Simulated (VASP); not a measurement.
Set up this calculation in VASP 6.6.1, as the native input.

```
Task                   : relaxation of shape and atoms at fixed volume
Functional             : PBEsol
Potentials or basis    : VASP PAW PBE potentials, release 64 (Ru_pv)
Cutoff                 : 600 eV
k mesh                 : 18 × 18 × 10
Occupations            : fermi-dirac, width 0.15 eV
Spin                   : no spin polarisation
Dipole correction      : no
Further INCAR settings : ALGO = Fast; EDIFF = 1e-07; IBRION = 2; EDIFFG = -0.001; NSW = 80; ISIF = 4
```

The structure of Ru lies in POSCAR:

```
Ru
1.0
    2.7095190092      0.0000000000      0.0000000000
   -1.3547595046      2.3465122940      0.0000000000
    0.0000000000      0.0000000000      4.2799020008
Ru
2
Direct
    0.3333333333      0.6666666667      0.2500000000
    0.6666666667      0.3333333333      0.7500000000
```

These files were run (other wordings do the same):

INCAR

```
ALGO     = Fast           # electronic algorithm
EDIFF    = 1E-7           # SCF threshold, eV
EDIFFG   = -0.001         # ionic threshold
ENCUT    = 600            # plane-wave cutoff, eV
GGA      = PS             # functional
IBRION   = 2              # ionic algorithm
ISIF     = 4              # what is computed and relaxed
ISMEAR   = -1             # smearing method
LASPH    = T              # aspherical terms in the spheres
LCHARG   = F              # write CHGCAR
LREAL    = F              # projectors in reciprocal space
LWAVE    = F              # write WAVECAR
NELM     = 80             # most SCF steps
NSW      = 80             # ionic steps
PREC     = Accurate       # precision mode
SIGMA    = 0.15           # smearing width, eV
```

KPOINTS

```
k-points
0
Gamma
  18 18 10
```

Potentials or basis: VASP PAW PBE potentials, release 64 (Ru_pv).

Command:

```console
$ cat potpaw_PBE.64/Ru_pv/POTCAR > POTCAR
$ mpirun -np 1 vasp_std > vasp.out
```

Results of the run:

The energy gained by relaxing is 0.0 meV/atom. The ionic steps are 6 and the pressure after relaxing is -6.6 GPa. The band gap on the k mesh is zero (bands 14 and 15 overlap by 3.11 eV).

Caveat: the highest band is partly filled, so the run has too few bands; the PAW data sets were made with another functional, which shifts forces and pressure a little.

It took 12 min on 1 thread of Intel Xeon 8259CL, on a shared host, peak memory 0.21 GiB.
